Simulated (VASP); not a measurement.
# MgScAlO4 (R3m) in VASP: a series of runs

Runs on MgScAlO4. Level: PBEsol. Tasks: single point.

Everything below comes from runs of VASP 6.6.1. Logs are shortened: lines on timing, memory, paths and dates and some standing lists are left out, and cuts for length are marked.

### 1 The cell of the first run

The structure is trigonal, space group R3m (No. 160). Conventional cell: a = 3.240 Å, b = 3.240 Å, c = 24.827 Å, α = 90.00°, β = 90.00°, γ = 120.00°. Within 2.6 Å of Mg (site symmetry 3m) lie 5 O at 1.95 to 2.40 Å. Within 2.9 Å of Sc (site symmetry 3m) lie 7 O at 2.13 to 2.88 Å. Al (site symmetry 3m) has 5 O at 1.85 to 1.87 Å within 2.5 Å. Within 2.5 Å of O (site symmetry 3m) lie 3 Al at 1.87 Å and 1 Mg at 2.40 Å. Within 2.5 Å of O (site symmetry 3m) lie 1 Al at 1.87 Å and 3 Mg at 1.95 Å. Within 2.6 Å of O (site symmetry 3m) lie 1 Mg at 1.98 Å and 3 Sc at 2.13 Å. O (site symmetry 3m) has 1 Al at 1.85 Å and 3 Sc at 2.13 Å within 2.5 Å.

### 2 Single point, PBEsol

INCAR

```
ALGO = Normal ; EDIFF = 1E-7
ENCUT = 520 ; GGA = PS
ISIF = 2 ; ISMEAR = 0
LASPH = T ; LCHARG = F
LREAL = F ; LWAVE = F
NBANDS = 29 ; NELM = 80
PREC = Accurate ; SIGMA = 0.02
```

KPOINTS

```
k-points
0
Gamma
  12 12 12
```

POSCAR

```
MgScAlO4
1.0
    1.6197771681      0.9351787839      8.2756847137
   -1.6197771681      0.9351787839      8.2756847137
    0.0000000000     -1.8703575682      8.2756847136
Mg Sc Al O
1 1 1 4
Direct
    0.7826148532      0.7826148532      0.7826148532
    0.9953321972      0.9953321972      0.9953321972
    0.2133731209      0.2133731209      0.2133731209
    0.8794162699      0.8794162699      0.8794162699
    0.1381046688      0.1381046688      0.1381046688
    0.7028582324      0.7028582324      0.7028582324
    0.2879973176      0.2879973176      0.2879973176
```

Potentials or basis: VASP PAW PBE potentials, release 64 (Mg, Sc_sv, Al, O).

Run with:

```bash
> cat potpaw_PBE.64/Mg/POTCAR potpaw_PBE.64/Sc_sv/POTCAR potpaw_PBE.64/Al/POTCAR potpaw_PBE.64/O/POTCAR > POTCAR
> mpirun -np 1 vasp_std > vasp.out
```

OUTCAR:

```text
EDIFF = 1E-7
   ENCUT = 520
   GGA = PS
   ISIF = 2
   ISMEAR = 0
   LASPH = T
   LREAL = F
   NELM = 80
   PREC = Accurate

 ion  position               nearest neighbor table
   1  0.783  0.783  0.783-   5 1.95   5 1.95   5 1.95   6 1.98   4 2.40   3 3.06   3 3.06   3 3.06
                             2 3.53   2 3.53   2 3.53
   2  0.995  0.995  0.995-   7 2.13   7 2.13   7 2.13   6 2.13   6 2.13   6 2.13   1 3.53   1 3.53
                             1 3.53
   3  0.213  0.213  0.213-   7 1.85   5 1.87   4 1.87   4 1.87   4 1.87   1 3.06   1 3.06   1 3.06

   4  0.879  0.879  0.879-   3 1.87   3 1.87   3 1.87   1 2.40
   5  0.138  0.138  0.138-   3 1.87   1 1.95   1 1.95   1 1.95
   6  0.703  0.703  0.703-   1 1.98   2 2.13   2 2.13   2 2.13
   7  0.288  0.288  0.288-   3 1.85   2 2.13   2 2.13   2 2.13

  LATTYP: Found a trigonal (rhomboedric) cell.
 ALAT       =     8.4844089313
 COS(alpha) =     0.9271050644

  Lattice vectors:

 A1 = (   1.6197771681,   0.9351787839,   8.2756847137)
 A2 = (  -1.6197771681,   0.9351787839,   8.2756847137)
 A3 = (   0.0000000000,  -1.8703575682,   8.2756847136)

Analysis of symmetry for initial positions (statically):
=====================================================================
 Subroutine PRICEL returns:
 Original cell was already a primitive cell.

 Routine SETGRP: Setting up the symmetry group for a
 trigonal (rhombohedral) supercell.

 Subroutine GETGRP returns: Found  6 space group operations
 (whereof  6 operations were pure point group operations)
 out of a pool of 12 trial point group operations.

The static configuration has the point symmetry C_3v.

Analysis of symmetry for dynamics (positions and initial velocities):
=====================================================================
 Subroutine PRICEL returns:
 Original cell was already a primitive cell.

 Routine SETGRP: Setting up the symmetry group for a
 trigonal (rhombohedral) supercell.

 Subroutine GETGRP returns: Found  6 space group operations
 (whereof  6 operations were pure point group operations)
 out of a pool of 12 trial point group operations.

The dynamic configuration has the point symmetry C_3v.

 Subroutine INISYM returns: Found  6 space group operations
 (whereof  6 operations are pure point group operations),
 and found     1 'primitive' translations

----------------------------------------------------------------------------------------

                                     Primitive cell

  volume of cell :      75.2151

  direct lattice vectors                    reciprocal lattice vectors
     1.619777168  0.935178784  8.275684714     0.308684435  0.178219042  0.040278641
    -1.619777168  0.935178784  8.275684714    -0.308684435  0.178219042  0.040278641
     0.000000000 -1.870357568  8.275684714     0.000000000 -0.356438083  0.040278641

  length of vectors
     8.484408931  8.484408931  8.484408931     0.358706671  0.358706671  0.358706671

  position of ions in fractional coordinates (direct lattice)
     0.782614853  0.782614853  0.782614853
     0.995332197  0.995332197  0.995332197
     0.213373121  0.213373121  0.213373121
     0.879416270  0.879416270  0.879416270
     0.138104669  0.138104669  0.138104669
     0.702858232  0.702858232  0.702858232
     0.287997318  0.287997318  0.287997318

  ion indices of the primitive-cell ions
   primitive index   ion index
                 1           1
                 2           2
                 3           3
                 4           4
                 5           5
                 6           6
                 7           7

----------------------------------------------------------------------------------------

 KPOINTS: k-points

Automatic generation of k-mesh.
 Grid dimensions read from file:
 generate k-points for:   12   12   12

 Generating k-lattice:

  Cartesian coordinates                     Fractional coordinates (reciprocal lattice)
     0.025723703  0.014851587  0.003356553     0.083333333  0.000000000  0.000000000
    -0.025723703  0.014851587  0.003356553     0.000000000  0.083333333  0.000000000
     0.000000000 -0.029703174  0.003356553    -0.000000000 -0.000000000  0.083333333

  Length of vectors
     0.029892223  0.029892223  0.029892223

  Shift w.r.t. Gamma in fractional coordinates (k-lattice)
     0.000000000  0.000000000  0.000000000

 Subroutine IBZKPT returns following result:
 ===========================================

 Found    189 irreducible k-points:

 Following reciprocal coordinates:
            Coordinates               Weight
  0.000000  0.000000  0.000000      1.000000
  0.083333 -0.000000 -0.000000      6.000000
  0.166667 -0.000000  0.000000      6.000000
  0.250000  0.000000  0.000000      6.000000
  0.333333  0.000000 -0.000000      6.000000
  0.416667  0.000000 -0.000000      6.000000
[... 16 lines left out ...]
  0.500000  0.166667  0.000000     12.000000
 -0.416667  0.166667 -0.000000     12.000000
[... 56 lines left out ...]

 number of electron      40.0000001 magnetization

 Free energy of the ion-electron system (eV)
  ---------------------------------------------------
  ext. energy  EPLUGINS =         0.00000000
  ---------------------------------------------------
  free energy    TOTEN  =       -55.36973343 eV

  energy without entropy =      -55.36973343  energy(sigma->0) =      -55.36973343

 E-fermi :   3.3352     XC(G=0): -10.9848

 val. band max:        3.1494543628   @ k =  -0.1667   0.4167   0.0833
 cond. band min:       7.4089435890   @ k =   0.0000   0.0000   0.0000
 fundamental gap:      4.2594892262
 Fermi energy:         3.3351518355

 k-point     1 :       0.0000    0.0000    0.0000
  band No.  band energies     occupation
      1     -43.7536      2.00000
      2     -22.6607      2.00000
      3     -22.2754      2.00000
      4     -22.2754      2.00000
      5     -15.0263      2.00000
      6     -13.3994      2.00000
[... 21 lines left out ...]
     28      11.9252      0.00000
     29      12.9352      0.00000

 k-point     2 :       0.0833   -0.0000   -0.0000
  band No.  band energies     occupation
      1     -43.7497      2.00000
      2     -22.6503      2.00000
      3     -22.3180      2.00000
      4     -22.2823      2.00000
      5     -14.9740      2.00000
      6     -13.3470      2.00000
[... 21 lines left out ...]
     28      12.0717      0.00000
     29      13.2409      0.00000

 k-point     3 :       0.1667   -0.0000    0.0000
  band No.  band energies     occupation
      1     -43.7390      2.00000
      2     -22.6224      2.00000
      3     -22.4311      2.00000
      4     -22.3011      2.00000
      5     -14.8266      2.00000
      6     -13.2153      2.00000
[... 21 lines left out ...]
     28      12.4775      0.00000
     29      13.8260      0.00000

 k-point     4 :       0.2500    0.0000    0.0000
  band No.  band energies     occupation
      1     -43.7244      2.00000
      2     -22.6056      2.00000
      3     -22.5579      2.00000
      4     -22.3266      2.00000
      5     -14.6102      2.00000
      6     -13.0707      2.00000
[... 21 lines left out ...]
     28      12.9559      0.00000
     29      13.8780      0.00000

 k-point     5 :       0.3333    0.0000   -0.0000
  band No.  band energies     occupation
      1     -43.7097      2.00000
      2     -22.7318      2.00000
      3     -22.5351      2.00000
      4     -22.3519      2.00000
      5     -14.3675      2.00000
      6     -12.9749      2.00000
[... 21 lines left out ...]
     28      13.2116      0.00000
     29      13.7947      0.00000
[... 510 lines left out ...]
     28      13.1445      0.00000
     29      14.0740      0.00000

 k-point    22 :       0.4167    0.1667   -0.0000
  band No.  band energies     occupation
      1     -43.7043      2.00000
      2     -22.7210      2.00000
      3     -22.5315      2.00000
      4     -22.4175      2.00000
      5     -14.2714      2.00000
      6     -12.9277      2.00000
[... 21 lines left out ...]
     28      13.4817      0.00000
     29      13.9608      0.00000

 k-point    23 :       0.5000    0.1667    0.0000
  band No.  band energies     occupation
      1     -43.6950      2.00000
      2     -22.7883      2.00000
      3     -22.5044      2.00000
      4     -22.4575      2.00000
      5     -14.0842      2.00000
      6     -12.9091      2.00000
[... 21 lines left out ...]
     28      13.5587      0.00000
     29      13.9399      0.00000

 k-point    24 :      -0.4167    0.1667   -0.0000
  band No.  band energies     occupation
      1     -43.6916      2.00000
      2     -22.8124      2.00000
      3     -22.4884      2.00000
      4     -22.4784      2.00000
      5     -14.0069      2.00000
      6     -12.9459      2.00000
[... 21 lines left out ...]
     28      13.4640      0.00000
     29      14.0602      0.00000

 [... further k-points ...]
[... 5 lines left out ...]
  --------------------------------------------------------------------------------------
  -------------------------------------------------------------------------------------
  Total        0.1842433      0.1842433      0.1305325      0.0000000      0.0000000      0.0000000
  in kB        3.9246159      3.9246159      2.7805079      0.0000000      0.0000000      0.0000000
  external PRESSURE =       3.5432466 kB  Pullay stress =       0.0000000 kB

 VOLUME and BASIS-vectors are now :
 -----------------------------------------------------------------------------
  energy-cutoff  :      520.00
  volume of cell :       75.22
      direct lattice vectors                 reciprocal lattice vectors
     1.619777168  0.935178784  8.275684714     0.308684435  0.178219042  0.040278641
    -1.619777168  0.935178784  8.275684714    -0.308684435  0.178219042  0.040278641
     0.000000000 -1.870357568  8.275684714     0.000000000 -0.356438083  0.040278641

 POSITION                                       TOTAL-FORCE (eV/Angst)
 -----------------------------------------------------------------------------------
      0.00000     -0.00000     19.43002         0.000000      0.000000     -0.005396
      0.00000     -0.00000     24.71117         0.000000     -0.000000      0.007937
      0.00000     -0.00000      5.29743         0.000000     -0.000000      0.004274
      0.00000     -0.00000     21.83332         0.000000      0.000000     -0.008881
      0.00000     -0.00000      3.42873         0.000000      0.000000     -0.020133
      0.00000     -0.00000     17.44990         0.000000     -0.000000      0.082694
      0.00000     -0.00000      7.15012         0.000000      0.000000     -0.060494
 -----------------------------------------------------------------------------------
    total drift:                               -0.000000     -0.000000      0.000688

  FREE ENERGIE OF THE ION-ELECTRON SYSTEM (eV)
  ---------------------------------------------------
  free  energy   TOTEN  =       -55.3697334253 eV

  energy  without entropy=      -55.3697334253  energy(sigma->0) =      -55.36973343
```

It took 45 min on 1 thread of AMD EPYC 7R13 (Zen 3), shared host; peak memory 0.83 GiB.

Results:

* Free energy: -55.3697 eV
* Pressure: 0.4 GPa
* Largest force: 0.083 eV/Å
* Band gap on the k mesh: 4.26 eV (least direct gap 4.30 eV)

Forces on the atoms (eV/Å):
```
Mg   0.000  0.000 -0.005
Sc   0.000  0.000  0.008
Al   0.000  0.000  0.004
O    0.000  0.000 -0.009
O    0.000  0.000 -0.020
O    0.000  0.000  0.083
O    0.000  0.000 -0.060
```

Levels at points of the mesh, in eV from the valence-band top:
| k point | band 17 | band 18 | band 19 | band 20 | band 21 | band 22 | band 23 | band 24 |
| --- | --- | --- | --- | --- | --- | --- | --- | --- |
| (0.00, 0.00, 0.00) | -0.94 | -0.24 | -0.24 | -0.04 | 4.26 | 4.96 | 4.96 | 5.60 |
| (0.50, 0.00, 0.00) | -1.29 | -1.10 | -0.73 | -0.28 | 4.55 | 5.65 | 6.10 | 6.95 |
| (0.50, 0.50, 0.00) | -1.00 | -0.96 | -0.92 | -0.50 | 4.55 | 5.70 | 6.10 | 6.91 |
| (0.50, 0.50, 0.50) | -0.93 | -0.66 | -0.25 | -0.25 | 4.79 | 4.96 | 4.96 | 5.60 |

Caveat: the PAW data sets were made with another functional, which shifts forces and pressure a little. A k mesh can miss the band edges.

### 3 Single point, PBEsol (11.07 Å³/atom)

This run uses another cell than the first one, of 11.07 Å³/atom.

INCAR

```
SYSTEM = MgScAlO4
PREC = Accurate
ENCUT = 520
EDIFF = 1E-6
ISMEAR = 0
SIGMA = 0.02
LREAL = .FALSE.
LASPH = .TRUE.
NELM = 80
ALGO = Normal
ISIF = 2
LWAVE = .FALSE.
LCHARG = .FALSE.
GGA = PS
NBANDS = 29
```

KPOINTS

```
regular mesh
0
G
  12 12 12
  0 0 0
```

POSCAR

```
MgScAlO4
1.0
    1.6350785086      0.9440130171      8.3651645200
   -1.6350785086      0.9440130171      8.3651645200
    0.0000000000     -1.8880260342      8.3651645200
Mg Sc Al O
1 1 1 4
Direct
    0.7826673829      0.7826673829      0.7826673829
    0.9950787751      0.9950787751      0.9950787751
    0.2134954993      0.2134954993      0.2134954993
    0.8795279941      0.8795279941      0.8795279941
    0.1384620854      0.1384620854      0.1384620854
    0.7025311112      0.7025311112      0.7025311112
    0.2879338120      0.2879338120      0.2879338120
```

Potentials or basis: VASP PAW PBE potentials, release 64 (Mg, Sc_sv, Al, O).

Run with:

```bash
> cat potpaw_PBE.64/Mg/POTCAR potpaw_PBE.64/Sc_sv/POTCAR potpaw_PBE.64/Al/POTCAR potpaw_PBE.64/O/POTCAR > POTCAR
> mpirun -np 1 vasp_std > vasp.out
```

It took 50 min on 1 thread of AMD EPYC 7R13 (Zen 3), shared host; peak memory 0.84 GiB.

The run converged. Its results:

- Free energy: -55.3416 eV
- Pressure: -4.5 GPa
- Largest force: 0.082 eV/Å
- Band gap on the k mesh: 4.07 eV (least direct gap 4.11 eV)

Forces in eV/Å, atoms in the order of the input:
```
Mg   0.000  0.000 -0.007
Sc   0.000  0.000  0.005
Al   0.000  0.000 -0.001
O    0.000  0.000 -0.007
O    0.000  0.000 -0.015
O    0.000  0.000  0.082
O    0.000  0.000 -0.056
```

Stress tensor (GPa, compression positive):
```
-4.48  0.00  0.00
 0.00 -4.48  0.00
 0.00  0.00 -4.63
```

Levels at points of the mesh, in eV from the valence-band top:
| k point | band 18 | band 19 | band 20 | band 21 | band 22 | band 23 |
| --- | --- | --- | --- | --- | --- | --- |
| (0.00, 0.00, 0.00) | -0.24 | -0.24 | -0.05 | 4.07 | 4.85 | 4.85 |
| (0.50, 0.00, 0.00) | -1.07 | -0.72 | -0.26 | 4.46 | 5.50 | 5.94 |
| (0.50, 0.50, 0.00) | -0.94 | -0.91 | -0.47 | 4.46 | 5.55 | 5.94 |
| (0.50, 0.50, 0.50) | -0.66 | -0.25 | -0.25 | 4.61 | 4.85 | 4.85 |

Caveat: the cell stands under tension; the PAW data sets were made with another functional, which shifts forces and pressure a little. A k mesh can miss the band edges.

### 4 Single point, PBEsol (11.39 Å³/atom)

This run uses another cell than the first one, of 11.39 Å³/atom.

INCAR

```
SYSTEM = MgScAlO4
  ALGO = Normal
  EDIFF = 1E-6
  ENCUT = 520
  GGA = PS
  ISIF = 2
  ISMEAR = 0
  LASPH = .TRUE.
  LCHARG = .FALSE.
  LREAL = .FALSE.
  LWAVE = .FALSE.
  NBANDS = 29
  NELM = 60
  PREC = Accurate
  SIGMA = 0.02
```

KPOINTS

```
k-points
0
G
  12 12 12
  0 0 0
```

POSCAR

```
MgScAlO4
1.0
    1.6501323466      0.9527043545      8.4524535458
   -1.6501323466      0.9527043545      8.4524535458
    0.0000000000     -1.9054087091      8.4524535458
Mg Sc Al O
1 1 1 4
Direct
    0.7827533988      0.7827533988      0.7827533988
    0.9948005210      0.9948005210      0.9948005210
    0.2136134831      0.2136134831      0.2136134831
    0.8796494524      0.8796494524      0.8796494524
    0.1388357688      0.1388357688      0.1388357688
    0.7021860318      0.7021860318      0.7021860318
    0.2878580041      0.2878580041      0.2878580041
```

Run with:

```bash
> cat potpaw_PBE.64/Mg/POTCAR potpaw_PBE.64/Sc_sv/POTCAR potpaw_PBE.64/Al/POTCAR potpaw_PBE.64/O/POTCAR > POTCAR
> mpirun -np 1 vasp_std > vasp.out
```

It took 40 min on 1 thread of AMD EPYC 7R13 (Zen 3), shared host; peak memory 0.85 GiB.

It converged, with:

| Quantity | Value |
| --- | --- |
| Free energy | -55.2495 eV |
| Pressure | -8.7 GPa |
| Largest force | 0.077 eV/Å |
| Band gap on the k mesh | 3.88 eV (least direct gap 3.93 eV) |

Forces in eV/Å, atoms in the order of the input:
```
Mg   0.000  0.000 -0.004
Sc   0.000  0.000  0.007
Al   0.000  0.000  0.000
O    0.000  0.000 -0.009
O    0.000  0.000 -0.018
O    0.000  0.000  0.077
O    0.000  0.000 -0.054
```

Stress tensor (GPa, compression positive):
```
-8.67  0.00  0.00
 0.00 -8.67  0.00
 0.00  0.00 -8.83
```

Levels at points of the mesh, in eV from the valence-band top:
```
           k point  band 18  band 19  band 20  band 21  band 22  band 23
(0.00, 0.00, 0.00)    -0.23    -0.23    -0.06     3.88     4.75     4.75
(0.50, 0.00, 0.00)    -1.05    -0.72    -0.25     4.38     5.36     5.78
(0.50, 0.50, 0.00)    -0.91    -0.90    -0.45     4.38     5.41     5.78
(0.50, 0.50, 0.50)    -0.66    -0.24    -0.24     4.44     4.75     4.75
```

Caveat: the cell stands under tension; the PAW data sets were made with another functional, which shifts forces and pressure a little. A k mesh can miss the band edges.

### 5 Overview

```csv
cell,gap on the mesh (eV),pressure (GPa),largest force (eV/Å)
"a = 8.484 Å, angles 22.0°, 7 atoms, atomic positions A",4.26,0.4,0.08
"a = 8.576 Å, angles 22.0°, 7 atoms, atomic positions B",4.07,-4.5,0.08
"a = 8.665 Å, angles 22.0°, 7 atoms, atomic positions C",3.88,-8.7,0.08
```

Alike in all rows: task single point; level PBEsol; potentials or basis VASP PAW PBE potentials, release 64 (Mg, Sc_sv, Al, O); no spin polarisation; k mesh 12 × 12 × 12; cutoff (eV) 520; smearing gaussian 0.02 eV.

Caveats: the PAW data sets were made with another functional, which shifts forces and pressure a little; the cell stands under tension (at least some runs).

Total energies depend on the potentials used, so only differences within one code and one set of settings carry meaning.
